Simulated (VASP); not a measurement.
# ThSi2 in VASP: a series of runs

The runs below take ThSi2 through single point, with r2SCAN.

Program: VASP 6.6.1. These are calculated values, not measurements. Logs are shortened: lines on timing, memory, paths and dates and some standing lists are left out, and cuts for length are marked.

**1. The cell of the first run**

The structure is hexagonal, space group P6/mmm (No. 191). Conventional cell: a = 3.985 Å, b = 3.985 Å, c = 4.220 Å, α = 90.00°, β = 90.00°, γ = 120.00°. Within 4.3 Å of Th (site symmetry 6/mmm) lie 12 Si at 3.12 Å and 8 Th at 3.98 to 4.22 Å. Si (site symmetry -6m2) has 3 Si at 2.30 Å within 3.0 Å.

**2. Single point, r2SCAN**

The input, POSCAR:

```
ThSi2
1.0
    3.9850000000      0.0000000000      0.0000000000
   -1.9925000000      3.4511112341      0.0000000000
    0.0000000000      0.0000000000      4.2200000000
Th Si
1 2
Direct
    0.0000000000      0.0000000000      0.0000000000
    0.3333333590      0.6666667180      0.5000000000
    0.6666666071      0.3333332141      0.5000000000
```

The input, INCAR.step1:

```
PREC     = Accurate       # precision mode
ENCUT    = 520            # plane-wave cutoff, eV
ISMEAR   = -1             # smearing method
SIGMA    = 0.05           # smearing width, eV
LREAL    = F              # projectors in reciprocal space
LASPH    = T              # aspherical terms in the spheres
NELM     = 100            # most SCF steps
NBANDS   = 17             # bands
GGA      = PE             # functional
ALGO     = Normal         # electronic algorithm
EDIFF    = 1E-4           # SCF threshold, eV
LWAVE    = T              # write WAVECAR
LCHARG   = F              # write CHGCAR
```

The input, INCAR.step2:

```
PREC     = Accurate       # precision mode
ENCUT    = 520            # plane-wave cutoff, eV
EDIFF    = 1E-6           # SCF threshold, eV
ISMEAR   = -1             # smearing method
SIGMA    = 0.05           # smearing width, eV
LREAL    = F              # projectors in reciprocal space
LASPH    = T              # aspherical terms in the spheres
NELM     = 100            # most SCF steps
ALGO     = Normal         # electronic algorithm
ISIF     = 2              # what is computed and relaxed
LWAVE    = F              # write WAVECAR
LCHARG   = T              # write CHGCAR
METAGGA  = R2SCAN         # meta-GGA
LMIXTAU  = T            
LELF     = T              # ELF
LVHAR    = T            
NBANDS   = 17             # bands
ISTART   = 1
```

The input, KPOINTS:

```
regular mesh
0
Gamma
  7 7 5
```

Potentials or basis: VASP PAW PBE potentials, release 64 (Th, Si).

Command:

```bash
$ cat potpaw_PBE.64/Th/POTCAR potpaw_PBE.64/Si/POTCAR > POTCAR
$ cp INCAR.step1 INCAR
$ mpirun -np 1 vasp_std > vasp.out
$ cp INCAR.step2 INCAR
$ mpirun -np 1 vasp_std > vasp.out
```

OUTCAR:

```text
PREC = Accurate
   ENCUT = 520
   EDIFF = 1E-6
   ISMEAR = -1
   LREAL = F
   LASPH = T
   NELM = 100
   ISIF = 2
   METAGGA = R2SCAN
   ISTART = 1

 ion  position               nearest neighbor table
   1  0.000  0.000  0.000-   3 3.12   3 3.12   3 3.12   3 3.12   2 3.12   2 3.12   2 3.12   2 3.12
                             2 3.12   2 3.12   3 3.12   3 3.12
   2  0.333  0.667  0.500-   3 2.30   3 2.30   3 2.30   1 3.12   1 3.12   1 3.12   1 3.12   1 3.12
                             1 3.12
   3  0.667  0.333  0.500-   2 2.30   2 2.30   2 2.30   1 3.12   1 3.12   1 3.12   1 3.12   1 3.12
                             1 3.12

  LATTYP: Found a hexagonal cell.
 ALAT       =     3.9850000000
 C/A-ratio  =     1.0589711418

  Lattice vectors:

 A1 = (   3.9850000000,   0.0000000000,   0.0000000000)
 A2 = (  -1.9925000000,   3.4511112341,   0.0000000000)
 A3 = (   0.0000000000,   0.0000000000,   4.2200000000)

Analysis of symmetry for initial positions (statically):
=====================================================================
 Subroutine PRICEL returns:
 Original cell was already a primitive cell.

 Routine SETGRP: Setting up the symmetry group for a
 hexagonal supercell.

 Subroutine GETGRP returns: Found 24 space group operations
 (whereof 24 operations were pure point group operations)
 out of a pool of 24 trial point group operations.

The static configuration has the point symmetry D_6h.

Analysis of symmetry for dynamics (positions and initial velocities):
=====================================================================
 Subroutine PRICEL returns:
 Original cell was already a primitive cell.

 Routine SETGRP: Setting up the symmetry group for a
 hexagonal supercell.

 Subroutine GETGRP returns: Found 24 space group operations
 (whereof 24 operations were pure point group operations)
 out of a pool of 24 trial point group operations.

The dynamic configuration has the point symmetry D_6h.

 Subroutine INISYM returns: Found 24 space group operations
 (whereof 24 operations are pure point group operations),
 and found     1 'primitive' translations

----------------------------------------------------------------------------------------

                                     Primitive cell

  volume of cell :      58.0363

  direct lattice vectors                    reciprocal lattice vectors
     3.985000000  0.000000000  0.000000000     0.250941029  0.144880871  0.000000000
    -1.992500000  3.451111234  0.000000000     0.000000000  0.289761741  0.000000000
     0.000000000  0.000000000  4.220000000     0.000000000  0.000000000  0.236966825

  length of vectors
     3.985000000  3.985000000  4.220000000     0.289761741  0.289761741  0.236966825

  position of ions in fractional coordinates (direct lattice)
     0.000000000  0.000000000  0.000000000
     0.333333359  0.666666718  0.500000000
     0.666666607  0.333333214  0.500000000

  ion indices of the primitive-cell ions
   primitive index   ion index
                 1           1
                 2           2
                 3           3

----------------------------------------------------------------------------------------

 KPOINTS: regular mesh

Automatic generation of k-mesh.
 Grid dimensions read from file:
 generate k-points for:    7    7    5

 Generating k-lattice:

  Cartesian coordinates                     Fractional coordinates (reciprocal lattice)
     0.035848718  0.020697267  0.000000000     0.142857143  0.000000000  0.000000000
     0.000000000  0.041394534  0.000000000     0.000000000  0.142857143  0.000000000
     0.000000000  0.000000000  0.047393365     0.000000000  0.000000000  0.200000000

  Length of vectors
     0.041394534  0.041394534  0.047393365

  Shift w.r.t. Gamma in fractional coordinates (k-lattice)
     0.000000000  0.000000000  0.000000000

 Subroutine IBZKPT returns following result:
 ===========================================

 Found     24 irreducible k-points:

 Following reciprocal coordinates:
            Coordinates               Weight
  0.000000  0.000000  0.000000      1.000000
  0.142857 -0.000000  0.000000      6.000000
  0.285714  0.000000  0.000000      6.000000
  0.428571 -0.000000  0.000000      6.000000
  0.142857  0.142857  0.000000      6.000000
  0.285714  0.142857  0.000000     12.000000
[... 16 lines left out ...]
  0.428571  0.142857  0.400000     12.000000
  0.285714  0.285714  0.400000     12.000000
   k-points           NKPTS =     24   k-points in BZ     NKDIM =     24   number of bands    NBANDS=     17
   number of dos      NEDOS =    301   number of ions     NIONS =      3
   total plane-waves  NPLWV =  28800
   dimension x,y,z NGX =    30 NGY =   30 NGZ =   32
   dimension x,y,z NGXF=    60 NGYF=   60 NGZF=   64
   ions per type =               1   2
   NGX,Y,Z   is equivalent  to a cutoff of  12.52, 12.52, 12.61 a.u.
   NGXF,Y,Z  is equivalent  to a cutoff of  25.03, 25.03, 25.21 a.u.
 SYSTEM =  unknown system
   PREC   = accura    normal or accurate (medium, high low for compatibility)
   ISTART =      1    job   : 0-new  1-cont  2-samecut
   ICHARG =      0    charge: 1-file 2-atom 10-const
   ISPIN  =      1    spin polarized calculation?
   LNONCOLLINEAR =      F non collinear calculations
   LSORBIT =      F    spin-orbit coupling
   LASPH  =      T    aspherical Exc in radial PAW
   ENCUT  =  520.0 eV  38.22 Ry    6.18 a.u.   7.41  7.41  7.85*2*pi/ulx,y,z
   NELM   =    100;   NELMIN=  2; NELMDL=  0     # of ELM steps
   EDIFF  = 0.1E-05   stopping-criterion for ELM
   LREAL  =      F    real-space projection
   EDIFFG = 0.1E-04   stopping-criterion for IOM
   NSW    =      0    number of steps for IOM
   IBRION =     -1    ionic relax: 0-MD 1-quasi-New 2-CG
   NFREE  =      0    steps in history (QN), initial steepest desc. (CG)
   ISIF   =      2    stress and relaxation
   ISYM   =      2    0-nonsym 1-usesym 2-fastsym
   POTIM  = 0.5000    time-step for ionic-motion
   TEBEG  =    0.0;   TEEND  =   0.0 temperature during run
   PSTRESS=    0.0 pullay stress
   NELECT =      20.0000    total number of electrons
   NUPDOWN=      -1.0000    fix difference up-down
   EMIN   =  10.00;   EMAX   =-10.00  energy-range for DOS
   EFERMI =   0.00;   METHOD = LEGACY
   ISMEAR =    -1;   SIGMA  =   0.05  broadening in eV -4-tet -1-fermi 0-gaus
   EFERMI_NEDOS =   21; number of points for ismear=-14 and -15
   IALGO  =     38    algorithm
   IMIX   =      4    mixing-type and parameters
     AMIX     =   0.40;   BMIX     =  1.00
     AMIX_MAG =   1.60;   BMIX_MAG =  1.00
  volume/ion in A,a.u.               =      19.35       130.55
  Fermi-wavevector in a.u.,A,eV,Ry     =   1.147761  2.168954 17.923717  1.317356
  Thomas-Fermi vector in A             =   2.284440
   LORBIT       =      0    0 simple, 1 ext, 2 COOP (PROOUT), +10 PAW based schemes
   METAGGA = R2SCAN    functional components
   LHFCALC =     F    Hartree Fock is set to
   AEXX    =    0.0000 exact exchange contribution
   IVDW    =     0    specifies the selected vdW correction
   LEPSILON=     F    determine dielectric tensor
   LRPA    =     F    only Hartree local field effects (RPA)
 non-spin polarized calculation
  energy-cutoff  :      520.00
  volume of cell :       58.04
 maximum number of plane-waves:      1600
 NGX is ok and might be reduce to    30
   NGX = 15   NGY = 15   NGZ = 15

 number of electron      20.0000000 magnetization

 Free energy of the ion-electron system (eV)
  ---------------------------------------------------
  ext. energy  EPLUGINS =         0.00000000
  ---------------------------------------------------
  free energy    TOTEN  =       -92.78032289 eV

  energy without entropy =      -92.75963295  energy(sigma->0) =      -92.76997792

 E-fermi :   9.4710     XC(G=0): -11.9083

 val. band max:        9.4590106866   @ k =   0.2857   0.1429   0.4000
 cond. band min:       9.4922575428   @ k =   0.1429   0.1429   0.4000
 fundamental gap:      0.0332468563
 Fermi energy:         9.4709632179

 k-point     1 :       0.0000    0.0000    0.0000
  band No.  band energies     occupation
      1     -31.0581      2.00000
      2      -8.7230      2.00000
      3      -8.3151      2.00000
      4      -8.3150      2.00000
      5      -3.4620      2.00000
      6       5.7420      2.00000
[... 9 lines left out ...]
     16      12.5773      0.00000
     17      13.0124      0.00000

 k-point     2 :       0.1429   -0.0000    0.0000
  band No.  band energies     occupation
      1     -31.0490      2.00000
      2      -8.6855      2.00000
      3      -8.5536      2.00000
      4      -8.3583      2.00000
      5      -3.0633      2.00000
      6       4.3839      2.00000
[... 9 lines left out ...]
     16      12.6184      0.00000
     17      12.8443      0.00000

 k-point     3 :       0.2857    0.0000    0.0000
  band No.  band energies     occupation
      1     -31.0285      2.00000
      2      -9.0146      2.00000
      3      -8.5996      2.00000
      4      -8.4534      2.00000
      5      -2.0692      2.00000
      6       2.5349      2.00000
[... 9 lines left out ...]
     16      12.6488      0.00000
     17      12.8817      0.00000

 k-point     4 :       0.4286   -0.0000    0.0000
  band No.  band energies     occupation
      1     -31.0120      2.00000
      2      -9.3337      2.00000
      3      -8.5287      2.00000
      4      -8.5275      2.00000
      5      -0.7401      2.00000
      6       0.8223      2.00000
[... 9 lines left out ...]
     16      12.6063      0.00000
     17      12.6660      0.00000

 k-point     5 :       0.1429    0.1429    0.0000
  band No.  band energies     occupation
      1     -31.0342      2.00000
      2      -8.8652      2.00000
      3      -8.6237      2.00000
      4      -8.4616      2.00000
      5      -2.3714      2.00000
      6       3.1658      2.00000
[... 9 lines left out ...]
     16      12.6390      0.00000
     17      12.7236      0.00000

 k-point     6 :       0.2857    0.1429    0.0000
  band No.  band energies     occupation
      1     -31.0157      2.00000
      2      -9.1842      2.00000
      3      -8.6117      2.00000
      4      -8.5448      2.00000
      5      -1.2202      2.00000
      6       1.7237      2.00000
[... 9 lines left out ...]
     16      12.6413      0.00000
     17      12.7120      0.00000
[... 281 lines left out ...]
 k-point    21 :       0.1429    0.1429    0.4000
  band No.  band energies     occupation
      1     -31.0218      2.00000
      2      -9.2551      2.00000
      3      -8.7204      2.00000
      4      -8.3967      2.00000
      5      -1.4493      2.00000
      6       3.1914      2.00000
[... 9 lines left out ...]
     16      12.4526      0.00000
     17      12.9904      0.00000

 k-point    22 :       0.2857    0.1429    0.4000
  band No.  band energies     occupation
      1     -31.0039      2.00000
      2      -9.0801      2.00000
      3      -8.9964      2.00000
      4      -8.5291      2.00000
      5      -1.2757      2.00000
      6       1.6439      2.00000
[... 9 lines left out ...]
     16      12.5071      0.00000
     17      13.3467      0.00000

 k-point    23 :       0.4286    0.1429    0.4000
  band No.  band energies     occupation
      1     -30.9959      2.00000
      2      -9.1305      2.00000
      3      -8.9784      2.00000
      4      -8.5884      2.00000
      5      -1.1174      2.00000
      6       0.9568      2.00000
[... 9 lines left out ...]
     16      12.6272      0.00000
     17      13.2755      0.00000

 k-point    24 :       0.2857    0.2857    0.4000
  band No.  band energies     occupation
      1     -30.9939      2.00000
      2      -9.0130      2.00000
      3      -8.9557      2.00000
      4      -8.7707      2.00000
      5      -0.7964      2.00000
      6       0.3526      2.00000
[... 9 lines left out ...]
     16      12.6161      0.00000
     17      13.3333      0.00000

------------------------ aborting loop because EDIFF is reached ----------------------------------------

  FORCE on cell =-STRESS in cart. coord.  units (eV):
  Direction    XX          YY          ZZ          XY          YZ          ZX
  --------------------------------------------------------------------------------------
  -------------------------------------------------------------------------------------
  Total        3.5224726      3.5224726      0.7114137      0.0000000     -0.0000000     -0.0000000
  in kB       97.2430269     97.2430269     19.6396185      0.0000000     -0.0000000     -0.0000000
  external PRESSURE =      71.3752241 kB  Pullay stress =       0.0000000 kB

 VOLUME and BASIS-vectors are now :
 -----------------------------------------------------------------------------
  energy-cutoff  :      520.00
  volume of cell :       58.04
      direct lattice vectors                 reciprocal lattice vectors
     3.985000000  0.000000000  0.000000000     0.250941029  0.144880871  0.000000000
    -1.992500000  3.451111234  0.000000000     0.000000000  0.289761741  0.000000000
     0.000000000  0.000000000  4.220000000     0.000000000  0.000000000  0.236966825

 POSITION                                       TOTAL-FORCE (eV/Angst)
 -----------------------------------------------------------------------------------
      0.00000      0.00000      0.00000         0.000000      0.000000      0.000000
      0.00000      2.30074      2.11000         0.000000     -0.000000      0.000000
      1.99250      1.15037      2.11000        -0.000000      0.000000      0.000000
 -----------------------------------------------------------------------------------
    total drift:                                0.000000     -0.000001      0.000000

  FREE ENERGIE OF THE ION-ELECTRON SYSTEM (eV)
  ---------------------------------------------------
  free  energy   TOTEN  =       -92.7803228928 eV

  energy  without entropy=      -92.7596329525  energy(sigma->0) =      -92.76997792
```

Run time: 1.8 min. Hardware: 1 thread of Intel Xeon 6975P-C (Granite Rapids), shared host; peak memory 0.2 GiB.

Results:

| Item | Value |
| --- | --- |
| Free energy | -92.7803 eV |
| Pressure | 7.1 GPa |
| Band gap on the k mesh | zero (bands 10 and 11 overlap by 1.67 eV) |

Caveat: the cell stands under pressure; the PAW data sets were made with another functional, which shifts forces and pressure a little; spin-orbit coupling is left out, which moves the levels of the heavy elements.

**3. Single point, r2SCAN**

The input, POSCAR:

```
ThSi2
1.0
    3.9850000000      0.0000000000      0.0000000000
   -1.9925000000      3.4511112341      0.0000000000
    0.0000000000      0.0000000000      4.2200000000
Th Si
1 2
Direct
   -0.0000875112     -0.0000008693      0.0000101896
    0.6667105890      0.3333323448      0.4999644550
    1.3333772841      0.6666687464      0.5000253555
```

The input, INCAR.step1:

```
SYSTEM = ThSi2
PREC     = Accurate       ! precision mode
ENCUT    = 520            ! plane-wave cutoff, eV
ISMEAR   = -1             ! smearing method
SIGMA    = 0.05           ! smearing width, eV
LREAL    = .FALSE.        ! projectors in reciprocal space
LASPH    = .TRUE.         ! aspherical terms in the spheres
NELM     = 100            ! most SCF steps
NBANDS   = 17             ! bands
GGA      = PE             ! functional
ALGO     = Normal         ! electronic algorithm
EDIFF    = 1E-4           ! SCF threshold, eV
LWAVE    = .TRUE.         ! write WAVECAR
LCHARG   = .FALSE.        ! write CHGCAR
```

The input, INCAR.step2:

```
SYSTEM = ThSi2
PREC     = Accurate       ! precision mode
ENCUT    = 520            ! plane-wave cutoff, eV
EDIFF    = 1E-6           ! SCF threshold, eV
ISMEAR   = -1             ! smearing method
SIGMA    = 0.05           ! smearing width, eV
LREAL    = .FALSE.        ! projectors in reciprocal space
LASPH    = .TRUE.         ! aspherical terms in the spheres
NELM     = 100            ! most SCF steps
ALGO     = Normal         ! electronic algorithm
ISIF     = 2              ! what is computed and relaxed
LWAVE    = .FALSE.        ! write WAVECAR
LCHARG   = .TRUE.         ! write CHGCAR
METAGGA  = R2SCAN         ! meta-GGA
LMIXTAU  = .TRUE.       
LELF     = .TRUE.         ! ELF
LVHAR    = .TRUE.       
NBANDS   = 17             ! bands
ISTART   = 1
```

The input, KPOINTS:

```
Automatic mesh
0
G
  7 7 5
  0 0 0
```

Potentials or basis: VASP PAW PBE potentials, release 64 (Th, Si).

Command:

```bash
$ cat potpaw_PBE.64/Th/POTCAR potpaw_PBE.64/Si/POTCAR > POTCAR
$ cp INCAR.step1 INCAR
$ mpirun -np 1 vasp_std > vasp.out
$ cp INCAR.step2 INCAR
$ mpirun -np 1 vasp_std > vasp.out
```

It took 7.6 min on 1 thread of Intel Xeon 6975P-C (Granite Rapids), shared host; peak memory 0.28 GiB.

It converged, with:

| Property | Result |
| --- | --- |
| Free energy | -92.7803 eV |
| Pressure | 7.1 GPa |
| Largest force | 0.003 eV/Å |
| Band gap on the k mesh | zero (bands 10 and 11 overlap by 1.67 eV) |

Forces in eV/Å, atoms in the order of the input:
```
Th   0.003  0.000 -0.001
Si  -0.002  0.000  0.001
Si  -0.001  0.000  0.000
```

Stress tensor (GPa, compression positive):
```
9.73 0.00 0.00
0.00 9.73 0.00
0.00 0.00 1.97
```

Levels at points of the mesh, in eV from the Fermi level:
```csv
k point,band 7,band 8,band 9,band 10,band 11,band 12,band 13,band 14
"(0.00, 0.00, 0.00)",-3.73,-2.59,-2.41,-1.48,0.38,0.38,1.97,1.97
```

Caveat: the cell stands under pressure; the PAW data sets were made with another functional, which shifts forces and pressure a little; spin-orbit coupling is left out, which moves the levels of the heavy elements.

**4. Single point, r2SCAN**

The input, POSCAR:

```
ThSi2
1.0
    3.9850000000      0.0000000000      0.0000000000
   -1.9925000000      3.4511112341      0.0000000000
    0.0000000000      0.0000000000      4.2200000000
Th Si
1 2
Direct
    0.0000000000      0.0000000000      0.0000000000
    1.3333333590      0.6666667180      0.5000000000
    1.6666666071      0.3333332141      0.5000000000
```

The input, INCAR.step1:

```
SYSTEM = ThSi2
ALGO = Normal
EDIFF = 1E-4
ENCUT = 520
GGA = PE
ISMEAR = -1
LASPH = .TRUE.
LCHARG = .FALSE.
LREAL = .FALSE.
LWAVE = .TRUE.
NBANDS = 17
NELM = 100
PREC = Accurate
SIGMA = 0.05
```

The input, INCAR.step2:

```
SYSTEM = ThSi2
ALGO = Normal
EDIFF = 1E-6
ENCUT = 520
ISIF = 2
ISMEAR = -1
ISTART = 1
LASPH = .TRUE.
LCHARG = .FALSE.
LMIXTAU = .TRUE.
LREAL = .FALSE.
LWAVE = .FALSE.
METAGGA = R2SCAN
NBANDS = 17
NELM = 100
PREC = Accurate
SIGMA = 0.05
```

The input, KPOINTS:

```
k-points
0
G
  7 7 5
  0 0 0
```

Command:

```bash
$ cat potpaw_PBE.64/Th/POTCAR potpaw_PBE.64/Si/POTCAR > POTCAR
$ cp INCAR.step1 INCAR
$ mpirun -np 1 vasp_std > vasp.out
$ cp INCAR.step2 INCAR
$ mpirun -np 1 vasp_std > vasp.out
```

Wall time 1.9 min (1 thread of Intel Xeon 6975P-C (Granite Rapids), shared host); peak memory 0.19 GiB.

Results (log left out):

```yaml
Free_energy: -92.7803 eV
Pressure: 7.1 GPa
Band_gap_on_the_k_mesh: zero (bands 10 and 11 overlap by 1.67 eV)
```

Stress tensor (GPa, compression positive):
```
9.72 0.00 0.00
0.00 9.72 0.00
0.00 0.00 1.96
```

Levels at points of the mesh, in eV from the Fermi level:
```
           k point  band 8  band 9  band 10  band 11  band 12  band 13
(0.00, 0.00, 0.00)   -2.59   -2.41    -1.48     0.38     0.38     1.97
```

Caveat: the cell stands under pressure; the PAW data sets were made with another functional, which shifts forces and pressure a little; spin-orbit coupling is left out, which moves the levels of the heavy elements.
